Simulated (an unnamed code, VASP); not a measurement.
**PbO (Litharge): VASP beside the unnamed code**

One calculation is typed for both programs; each brings its own data sets. How far apart do they land? The cell is taken from a series of runs on this material, whose earlier steps may have relaxed, scaled, displaced or heated it; both programs get it as it stands.

Program: the unnamed code. Level of theory: plane waves, with VASP 6.6.1 beside it; HSE06 with D3(BJ). Results are calculated unless marked as measured.

**1. The structure**

The structure is tetragonal, space group P4/nmm (No. 129). Conventional cell: a = 3.990 Å, b = 3.990 Å, c = 6.610 Å, α = 90.00°, β = 90.00°, γ = 90.00°. Pb has 4 O at 2.33 Å nearest. O has 4 Pb at 2.33 Å nearest. Farther neighbours and most contacts between anions are not listed.

**2. The unnamed code: single point, HSE06 with D3(BJ)**

Unnamed-code runs on PAW files that the input asks for by source.

With cell and atoms fixed, the geometry can't cause a difference; cores, projectors, grids and the points listed under the comparison can.

The input, input.yaml:

```yaml
crystal:
  lattice:
    - [3.99, 0.0, 0.0]
    - [0.0, 3.99, 0.0]
    - [0.0, 0.0, 6.61]
  atoms:
    - { symbol: Pb, position: [0.0, 0.5, 0.0608774584] }
    - { symbol: Pb, position: [0.5, 0.0, 0.697065053] }
    - { symbol: O, position: [0.0, 0.0, 0.8789712557] }
    - { symbol: O, position: [0.5, 0.5, 0.8789712557] }
kpoints:
  mp_grid: { grid: [4, 4, 3] }
hamiltonian:
  xc: hse06
  pseudopotentials: { kind: paw, source: dft }
  dispersion: d3bj
scf:
  occupations: { method: fixed }
  n_extra_bands: 5
  lower_state_search: "off"
  convergence: { dr2_threshold: 1.0e-09 }
output:
  eigenvalues: true
```

On the command line:

```
dft run input.yaml --threads 16 --pin off --max-ram 73728MiB --backend cpu --events-out ev --progress --plain --runs-dir out
```

Numbers of over 12 decimals in the logs are rounded to 6 here.

What it wrote:

```text
scf.n_extra_bands = 5 over 28 filled bands (N_el = 56.0): the run solves 33 bands
Engine: dft, aarch64-unknown-linux-gnu
Pseudopotentials: kind: paw
Pseudopotential: Pb, paw, valence charge 22, recommended cutoff 580 eV (normal), Pb.paw
Pseudopotential: O, paw, valence charge 6, recommended cutoff 930 eV (normal), O.paw
Functional definition: HSE06
  parameter a = 0.25
  parameter omega = 0.11/bohr
  exchange = pbe_x - a*pbe_x_sr(omega) + a*exact_x_sr(omega)
  correlation = pbe_c
davidson cushion auto → on  (no smearing: the cushion is to keep the highest requested band from converging to the state above it; pin scf.eigensolver.cushion to override)
Crystal: 4 atoms, lattice volume = 105.232 Å³
Basis set: ecut = 930 eV, 6793 PW (Γ)
Bands: 33, of which v1, the nominal top of the filled ones, is band 28 counted from 1 (27 counted from 0)
Symmetry: 16 space group operations
Space group: P4/nmm (ITA 129), of the structure as read, at distance tolerance 4.7e-5 Å
k-points: 12 of 48
Non-local potential: Pb, projectors of the file, l = 0: 3, l = 1: 3, l = 2: 3, l = 3: 2
Non-local potential: O, projectors of the file, l = 0: 2, l = 1: 2, l = 2: 1
PAW form: soft (Blöchl's): semilocal exchange-correlation on the pseudo side does not see the compensation charge
PAW frozen core: Pb, regenerated for the run's functional, and the local potential with it (the file was generated under x = pbe(κ = 0.804, μ = 0.219515), c = pbe(β = 0.066725))
PAW frozen core: O, regenerated for the run's functional, and the local potential with it (the file was generated under x = pbe(κ = 0.804, μ = 0.219515), c = pbe(β = 0.066725))
PAW one-centre angular grid: Pb, 590 points (default); XC on 64 Gauss nodes
PAW one-centre angular grid: O, 110 points (default); XC on 64 Gauss nodes
Initial density: superposition of atomic densities (chi_scale 0.1, normalization cell, long waves kept (reshape's long-wave potential 0.37 eV rms))
Initial wavefunctions: pseudopotential atomic-orbital guess
Functional: x = pbe(κ = 0.804, μ = 0.219515), c = pbe(β = 0.066725), warm-up for x = pbe(κ = 0.804, μ = 0.219515) + 0.25 (exact − pbe) at short range (hse, ω = 0.207870 Å⁻¹), c = pbe(β = 0.066725); HSE06 as pw.x's `hse` composes it (authors' and Libxc's form: `xc: wpbeh`)
SCF iter   1: F=—  HF=-31721.885608 eV  |F-HF|=—  |Δ(HF+E_count)|=         —  Δρ=3.96e-2  dr2=2.03e0  ethr=1.00e-1  ⟨swp⟩=4.1  Hψ=1039  notcnv=0
preconditioner: auto → none  [insulator: Δε(μ)=2.430 eV  Ē_g=15.869 eV  n_scr=28 (ndim 8)  ℏωp=22.9 eV  f_vac=0.266]
SCF iter   2: F=—  HF=-31721.570393 eV  |F-HF|=—  |Δ(HF+E_count)|=   3.15e-1  Δρ=3.58e-2  dr2=1.03e0  ethr=3.62e-3  ⟨swp⟩=3.6  Hψ=1091  notcnv=0
SCF iter   3: F=—  HF=-31721.489905 eV  |F-HF|=—  |Δ(HF+E_count)|=   8.05e-2  Δρ=1.70e-2  dr2=4.88e-1  ethr=1.84e-3  ⟨swp⟩=3.0  Hψ=1007  notcnv=0
SCF iter   4: F=—  HF=-31721.420532 eV  |F-HF|=—  |Δ(HF+E_count)|=   6.94e-2  Δρ=7.38e-3  dr2=7.66e-2  ethr=8.72e-4  ⟨swp⟩=2.6  Hψ=883  notcnv=0
iter 5 solved again at ethr=5.88e-6 eV; its pass at ethr=1.37e-4 eV (dr2=3.30e-3 eV) is discarded
SCF iter   5: F=—  HF=-31721.413493 eV  |F-HF|=—  |Δ(HF+E_count)|=   7.04e-3  Δρ=1.52e-3  dr2=3.28e-3  ethr=5.88e-6  ⟨swp⟩=2.3  Hψ=1810  notcnv=0
SCF iter   6: F=-31721.413554 eV  HF=-31721.413533 eV  |F-HF|=2.08e-5  |Δ(HF+E_count)|=   4.02e-5  Δρ=2.98e-4  dr2=5.65e-5  ethr=5.86e-6  ⟨swp⟩=3.0  Hψ=947  notcnv=0
SCF 1 stopped early in 6 iterations: F = -31721.413554 eV  dr2 = 5.65e-5
  greatest PAW one-centre occupation: 1.000 electrons in one spin orbital (limit 2), on the Pb atom at site 1 (counted from 0), in its partial waves of l = 0
Initial density: handed on by an earlier stage of this run
Initial wavefunctions: those handed on with the density
Functional: x = pbe(κ = 0.804, μ = 0.219515) + 0.25 (exact − pbe) at short range (hse, ω = 0.207870 Å⁻¹), c = pbe(β = 0.066725); HSE06 as pw.x's `hse` composes it (authors' and Libxc's form: `xc: wpbeh`)
Exchange kernel: α = 0.2500, screened, ω = 0.2079 Å⁻¹, Wigner–Seitz truncation, v(0) = 1038.0836 eV·Å³, q-mesh 4×4×3, nearest image of the exchange supercell L = 15.96 Å, pair-density grid 40×40×72, without the augmentation charges, whose exchange is taken in its separable form by FFT convolution over the k-point mesh (the finest that the files' search goes to), smooth part of the exact exchange by density-matrix convolution
Frozen-core exchange: fock
SCF iter   1: F=—  HF=-31726.352368 eV  |F-HF|=—  |Δ(HF+E_count)|=         —  Δρ=8.32e-3  dr2=9.14e-2  ethr=1.01e-6  ⟨swp⟩=6.8  Hψ=2007  notcnv=0
preconditioner: auto → none  [insulator: Δε(μ)=2.823 eV  Ē_g=17.523 eV  n_scr=28 (ndim 8)  ℏωp=22.9 eV  f_vac=0.330]
SCF iter   2: F=—  HF=-31726.328117 eV  |F-HF|=—  |Δ(HF+E_count)|=   2.43e-2  Δρ=2.11e-3  dr2=5.18e-3  ethr=1.01e-6  ⟨swp⟩=4.2  Hψ=1616  notcnv=0
SCF iter   3: F=—  HF=-31726.344485 eV  |F-HF|=—  |Δ(HF+E_count)|=   1.64e-2  Δρ=1.20e-3  dr2=1.03e-3  ethr=1.01e-6  ⟨swp⟩=4.0  Hψ=1320  notcnv=0
SCF iter   4: F=—  HF=-31726.344198 eV  |F-HF|=—  |Δ(HF+E_count)|=   2.87e-4  Δρ=1.84e-4  dr2=5.73e-5  ethr=1.01e-6  ⟨swp⟩=3.0  Hψ=1039  notcnv=0
SCF iter   5: F=—  HF=-31726.344406 eV  |F-HF|=—  |Δ(HF+E_count)|=   2.07e-4  Δρ=1.58e-4  dr2=2.88e-5  ethr=6.46e-8  ⟨swp⟩=3.8  Hψ=1270  notcnv=0
SCF iter   6: F=-31726.344399 eV  HF=-31726.344399 eV  |F-HF|=2.01e-7  |Δ(HF+E_count)|=   6.29e-6  Δρ=1.57e-5  dr2=9.43e-7  ethr=5.02e-8  ⟨swp⟩=3.0  Hψ=919  notcnv=0
SCF 2 stopped early in 6 iterations: F = -31726.344399 eV  dr2 = 9.43e-7
hybrid outer 1: dexx = +1.970e-2 eV, tail = 1.26e-5 eV
Exchange kernel: α = 0.2500, screened, ω = 0.2079 Å⁻¹, Wigner–Seitz truncation, v(0) = 1038.0836 eV·Å³, q-mesh 4×4×3, nearest image of the exchange supercell L = 15.96 Å, pair-density grid 40×40×72, without the augmentation charges, whose exchange is taken in its separable form by FFT convolution over the k-point mesh (the finest that the files' search goes to), smooth part of the exact exchange by density-matrix convolution
Frozen-core exchange: fock
SCF iter   1: F=—  HF=-31726.344562 eV  |F-HF|=—  |Δ(HF+E_count)|=         —  Δρ=2.86e-5  dr2=7.79e-7  ethr=1.13e-7  ⟨swp⟩=3.3  Hψ=1010  notcnv=0
preconditioner: auto → none  [insulator: Δε(μ)=2.739 eV  Ē_g=17.455 eV  n_scr=28 (ndim 8)  ℏωp=22.9 eV  f_vac=0.335]
SCF iter   2: F=—  HF=-31726.344562 eV  |F-HF|=—  |Δ(HF+E_count)|=   8.49e-8  Δρ=1.12e-5  dr2=9.77e-8  ethr=1.07e-9  ⟨swp⟩=3.2  Hψ=1145  notcnv=0
SCF iter   3: F=—  HF=-31726.344562 eV  |F-HF|=—  |Δ(HF+E_count)|=   2.05e-7  Δρ=4.80e-6  dr2=2.82e-8  ethr=1.15e-10  ⟨swp⟩=4.2  Hψ=1059  notcnv=0  defer=1
iter 4 solved again at ethr=2.31e-12 eV; its pass at ethr=4.50e-11 eV (dr2=1.29e-9 eV) is discarded
SCF iter   4: F=—  HF=-31726.344562 eV  |F-HF|=—  |Δ(HF+E_count)|=   6.95e-9  Δρ=9.89e-7  dr2=1.81e-9  ethr=2.51e-12 (applied; sched 2.31e-12)  ⟨swp⟩=3.0  Hψ=1892  notcnv=0
SCF iter   5: F=-31726.344562 eV  HF=-31726.344562 eV  |F-HF|=3.64e-12  |Δ(HF+E_count)|=  3.27e-10  Δρ=9.82e-8  dr2=5.11e-10  ethr=2.54e-12 (applied; sched 2.31e-12)  ⟨swp⟩=3.0  Hψ=965  notcnv=0
SCF 3 converged in 5 iterations: F = -31726.344562 eV  dr2 = 5.11e-10
hybrid outer 2: dexx = +2.622e-7 eV, tail = 2.80e-9 eV, Δε = 9.37e-4 eV (about 1.37e-5 eV left of the loop's levels)
the search or the solves at the SCF's close seem to have found levels that the self-consistency loop had missed (the run counts 1). By its estimate they hold under 1e-12 electrons; where the run keeps them, the occupations were computed again with them
hybrid SCF converged: 2 outer / 11 inner (+6 warm-up), last move |dexx| = 2.62e-7 eV, tail = 2.80e-9 eV
Stability not checked: this state was not tested for a lower state beside it, because the functional holds exact exchange (a hybrid, or Hartree-Fock), whose exchange loop this test does not read (fock_operator; see scf.lower_state_search)
Free energy (F): -31726.344562 eV
Frozen-core exchange: fock
Harris-Foulkes:  -31726.344562 eV  (|F-HF|=3.64e-12)
Internal energy: -31726.344562 eV  (E = F + TS)
E sigma→0 (E₀):  -31726.344562 eV
Fermi energy:    5.890287 eV
--- Per-component energies (eV) ---
  E_band       = -1726.312042
  E_kinetic    = 2087.783372
  E_local      = -14641.792947  (includes V_loc(G=0)·N_el)
  E_nonlocal   = 2953.517184
  E_hartree    = 5162.354775
  E_xc         = -524.520620
  E_vxc        = -641.208055  (∫ρ·V_xc dr)
  E_exx        = -219.241908  (= α·E_x^exact, valence–valence)
  E_paw        = -21242.483701  (= ΣΔE_a)
  E_vpaw       = -1370.837302  (= ΣTr[D̂ρ^β])
  E_aug_tail   = -0.000006  (compensation charges beyond the density's cutoff)
  E_ewald      = -5297.518183
  E_disp       = -0.959156  (pairwise vdW)
  E_core_change = -3.483371  (= ΣΔE_core)
  E_smearing   = -0.000000  (= −TS)
  E_closure    = -0.000000  (closes the sum)
  Σ components = -31726.344562   (vs F -31726.344562, Δ=0.00e0)
--- Band table (eV; the first three rows and the last of 12) ---
  k-point 0: bands = [... 24 lower, 4.1084, 4.2057, 4.2057, 5.8903, 8.6290, 10.5240, 12.7579, 12.7579, ... 1 higher]
  k-point 1: bands = [... 24 lower, 4.1066, 4.2035, 4.2035, 5.3506, 8.8042, 10.8223, 12.3049, 12.3049, ... 1 higher]
  k-point 2: bands = [... 24 lower, 3.5039, 3.7738, 4.0576, 5.7115, 9.7870, 11.1671, 11.2414, 11.6635, ... 1 higher]
  k-point 11: bands = [... 24 lower, 4.2516, 4.2516, 4.8751, 4.8751, 9.8702, 9.8702, 11.6722, 11.6722, ... 1 higher]
```

Run time: 16 s. Hardware: 16 threads of Arm Neoverse V2, shared host; peak memory 8 GiB.

Reading the cycles: dr2 is the Hartree energy of the density residual (eV), the measure of convergence; HF is the Harris–Foulkes estimate of the energy, which meets the free energy F at convergence.

**3. VASP: single point, HSE06 with D3(BJ)**

The same cell, functional and mesh now go to VASP, with its own data sets.

Lines of VASP's logs that name or quote its potential files are left out.

The run reads the wave functions of an earlier VASP run, which isn't shown here.

The input, INCAR:

```
SYSTEM = PbO
PREC = Accurate
ENCUT = 520
EDIFF = 1E-06
NELM = 100
ISMEAR = 0
SIGMA = 0.01
LREAL = .FALSE.
ALGO = Normal
LHFCALC = .TRUE.
AEXX = 0.25
GGA = PE
HFSCREEN = 0.208
IVDW = 12
VDW_S6 = 1
VDW_S8 = 2.31
VDW_A1 = 0.383
VDW_A2 = 5.685
LASPH = .TRUE.
NBANDS = 26
PRECFOCK = Fast
LORBIT = 11
LWAVE = .FALSE.
LCHARG = .FALSE.
KPAR = 4
NCORE = 2
ISIF = 2
```

The input, POSCAR:

```
PbO
1.0
    3.9900000000      0.0000000000      0.0000000000
    0.0000000000      3.9900000000      0.0000000000
    0.0000000000      0.0000000000      6.6100000000
Pb O
2 2
Direct
    0.0000000000      0.5000000000      0.0608774584
    0.5000000000      0.0000000000      0.6970650530
    0.0000000000      0.0000000000      0.8789712557
    0.5000000000      0.5000000000      0.8789712557
```

The input, KPOINTS:

```
Automatic mesh
0
Gamma
4 4 3
0 0 0
```

PAW data sets: Pb_d and O (PBE family, release 64).

On the command line:

```
mpirun -np 8 vasp_std
```

What it wrote:

```text
[banner, memory and clock lines left out]
running    8 mpi-ranks, on    1 nodes
 distrk:  each k-point on    2 cores,    4 groups
 distr:  one band on    2 cores,    1 groups

 POSCAR found type information on POSCAR PbO
 POSCAR found :  2 types and       4 ions
 LDA part: xc-table for (Slater+PW92), standard interpolation
 found WAVECAR, reading the header
 POSCAR, INCAR and KPOINTS ok, starting setup
 FFT: planning ... GRIDC
 FFT: planning ... GRID_SOFT
 FFT: planning ... GRID
 reading WAVECAR
 the WAVECAR file was read successfully
 initial charge from wavefunction
 entering main loop
       N       E                     dE             d eps       ncg     rms          rms(c)
DAV:   1    -0.264803776764E+02   -0.26480E+02   -0.10294E+00   740   0.107E+01    0.872E-01
DAV:   2    -0.264854158792E+02   -0.50382E-02   -0.13247E-01   806   0.220E+00    0.519E-01
DAV:   3    -0.264843181407E+02    0.10977E-02   -0.22522E-02   944   0.101E+00    0.375E-01
DAV:   4    -0.264833910976E+02    0.92704E-03   -0.11776E-03   866   0.465E-01    0.206E-01
DAV:   5    -0.264831106626E+02    0.28044E-03   -0.10805E-03   858   0.261E-01    0.950E-02
DAV:   6    -0.264830395611E+02    0.71102E-04   -0.78753E-05   774   0.970E-02    0.563E-02
DAV:   7    -0.264830245025E+02    0.15059E-04   -0.53208E-05   852   0.615E-02    0.357E-02
DAV:   8    -0.264830267455E+02   -0.22430E-05   -0.11837E-05   682   0.256E-02    0.218E-02
DAV:   9    -0.264830289447E+02   -0.21992E-05   -0.42202E-06   658   0.168E-02    0.120E-02
DAV:  10    -0.264830309114E+02   -0.19667E-05   -0.95054E-07   456   0.858E-03    0.715E-03
DAV:  11    -0.264830321598E+02   -0.12484E-05   -0.60165E-07   428   0.617E-03    0.439E-03
DAV:  12    -0.264830329890E+02   -0.82920E-06   -0.25346E-07   438   0.439E-03
   1 F= -.27441971E+02 E0= -.27441971E+02  d E =-.234702E-47
```

Parts of OUTCAR (step 3):

```text
ion  position               nearest neighbor table
   1  0.000  0.500  0.061-   3 2.33   4 2.33   3 2.33   4 2.33   2 3.71   2 3.71   2 3.71   2 3.71

  LATTYP: Found a simple tetragonal cell.
 ALAT       =     3.9900000000
 C/A-ratio  =     1.6566416040

 Subroutine GETGRP returns: Found 16 space group operations
 (whereof  4 operations were pure point group operations)

The static configuration has the point symmetry C_2v.
 The point group associated with its full space group is D_4h.

 Found     12 irreducible k-points:

   k-points           NKPTS =     12   k-points in BZ     NKDIM =     48   number of bands    NBANDS=     26

   dimension x,y,z NGX =    30 NGY =   30 NGZ =   50
   dimension x,y,z NGXF=    60 NGYF=   60 NGZF=  100

   ENCUT  =  520.0 eV  38.22 Ry    6.18 a.u.   7.42  7.42 12.29*2*pi/ulx,y,z

   NELECT =      40.0000    total number of electrons

 k-points in reciprocal lattice and weights: Automatic mesh
   0.00000000  0.00000000  0.00000000       0.021
   0.25000000  0.00000000  0.00000000       0.083
   0.50000000  0.00000000  0.00000000       0.042
   0.25000000  0.25000000  0.00000000       0.083
   0.50000000  0.25000000  0.00000000       0.083
   0.50000000  0.50000000  0.00000000       0.021
   0.00000000  0.00000000  0.33333333       0.042
   0.25000000  0.00000000  0.33333333       0.167
   0.50000000  0.00000000  0.33333333       0.083
   0.25000000  0.25000000  0.33333333       0.167
   0.50000000  0.25000000  0.33333333       0.167
   0.50000000  0.50000000  0.33333333       0.042

  exchange ACFDT corr.  =         0.00000000  see jH, gK, PRB 81, 115126

 average (electrostatic) potential at core
       1 -87.7021       2 -87.7021       3 -65.1891       4 -65.1891

 E-fermi :   2.1427

 k-point     1 :       0.0000    0.0000    0.0000
  band No.  band energies     occupation
    ...
     16      -2.3398      2.00000
     17       0.2508      2.00000
     18       0.3501      2.00000
     19       0.3501      2.00000
     20       2.0424      2.00000
     21       4.7576      0.00000
     22       6.6418      0.00000
     23       8.9018      0.00000
     24       8.9018      0.00000
     25       9.9851      0.00000
    ...

 k-point     2 :       0.2500    0.0000    0.0000
  band No.  band energies     occupation
    ...
     16      -1.9781      2.00000
     17      -0.3516      2.00000
     18      -0.0839      2.00000
     19       0.2055      2.00000
     20       1.8667      2.00000
     21       5.9207      0.00000
     22       7.3116      0.00000
     23       7.3892      0.00000
     24       7.7835      0.00000
     25       9.3960      0.00000
    ...

 k-point     3 :       0.5000    0.0000    0.0000
  band No.  band energies     occupation
    ...
     16      -1.3970      2.00000
     17      -1.0668      2.00000
     18      -1.0668      2.00000
     19       0.8943      2.00000
     20       0.8943      2.00000
     21       5.9988      0.00000
     22       5.9988      0.00000
     23       8.4168      0.00000
     24       8.4169      0.00000
     25      10.2856      0.00000
    ...

 Edisp (eV)   -0.95894

  Total      -1.72189    -1.72189    -1.87874     0.00000     0.00000    -0.00000
  in kB     -26.21614   -26.21614   -28.60415     0.00000     0.00000    -0.00000
  external pressure =      -27.01 kB  Pullay stress =        0.00 kB

  energy-cutoff  :      520.00
  volume of cell :      105.23
      direct lattice vectors                 reciprocal lattice vectors
     3.990000000  0.000000000  0.000000000     0.250626566  0.000000000  0.000000000
     0.000000000  3.990000000  0.000000000     0.000000000  0.250626566  0.000000000
     0.000000000  0.000000000  6.610000000     0.000000000  0.000000000  0.151285930

 POSITION                                       TOTAL-FORCE (eV/Angst)
 -----------------------------------------------------------------------------------
      0.00000      1.99500      0.40240         0.000000     -0.000000     -0.280777
      1.99500      0.00000      4.60760         0.000000      0.000000      0.280777
      0.00000      0.00000      5.81000         0.000000     -0.000000      0.000000
      1.99500      1.99500      5.81000        -0.000000      0.000000      0.000000
 -----------------------------------------------------------------------------------
    total drift:                               -0.000000      0.000001      0.000220

  FREE ENERGIE OF THE ION-ELECTRON SYSTEM (eV)
  ---------------------------------------------------
  free  energy   TOTEN  =       -27.4419709995 eV

  energy  without entropy=      -27.4419709995  energy(sigma->0) =      -27.44197100

 total charge
# of ion       s       p       d       tot
------------------------------------------
    1        1.392   0.589   9.879  11.861
    2        1.392   0.589   9.879  11.861
    3        1.579   3.424   0.000   5.003
    4        1.579   3.424   0.000   5.003
--------------------------------------------------
tot          5.942   8.028  19.758  33.728

[... 3 further parts left out ...]
```

The run ends at a pressure of -2.70 GPa, with forces up to 0.28 eV/Å.

**4. Differences**

Known differences besides the potentials themselves: exact exchange at q = 0 is treated differently, which shows on coarse meshes; VASP keeps PBE cores, the unnamed code makes them for the functional; fixed occupations in the unnamed code, narrow Gaussian smearing in VASP; the data sets hold 56 valence electrons in the unnamed code (on PAW files that the input asks for by source) and 40 in VASP; the cutoff is 930 eV in the unnamed code and 520 eV in VASP; VASP takes a coarser grid for exact exchange (PRECFOCK = Fast). Total energies have different zeros and are not compared.

Both answers:

```csv
quantity,unnamed code,VASP,difference
gap on the k mesh (eV),2.739,2.715,+0.024
```

A gap on the mesh is an upper bound, since the band edges may lie between its points; neither run holds spin-orbit coupling, which can move the band edges of a compound of Pb.

**5. Results**

```yaml
difference_in_gap_on_the_k_mesh_single_point_hse06_with_d3_bj: 0.024 eV
```

**Reading.** The difference in gap on the k mesh is 0.024 eV (single point, HSE06 with D3(BJ)), within the 0.08 eV picked in this series as the mark of a large difference. The data sets hold unlike numbers of valence electrons (56 in the unnamed code and 40 in VASP), so part of the differences may come from the potentials. How closely two codes agree says nothing of how well the functional describes the real material.

[Lines on the potential files, build, host, timing and source positions are cut from VASP's logs without a mark.]

[Logs are printed without paths, hosts, clocks, repeated set-up lines and the standing remarks that a program may print on its own settings, such as how far it seeks lower states.]

[Hosts, paths, dates, database ids (printed as entryN), source tags and the programs' standing remarks are cut or masked in the printed files.]

[VASP runs that did not converge can be left out without a line of their own.]
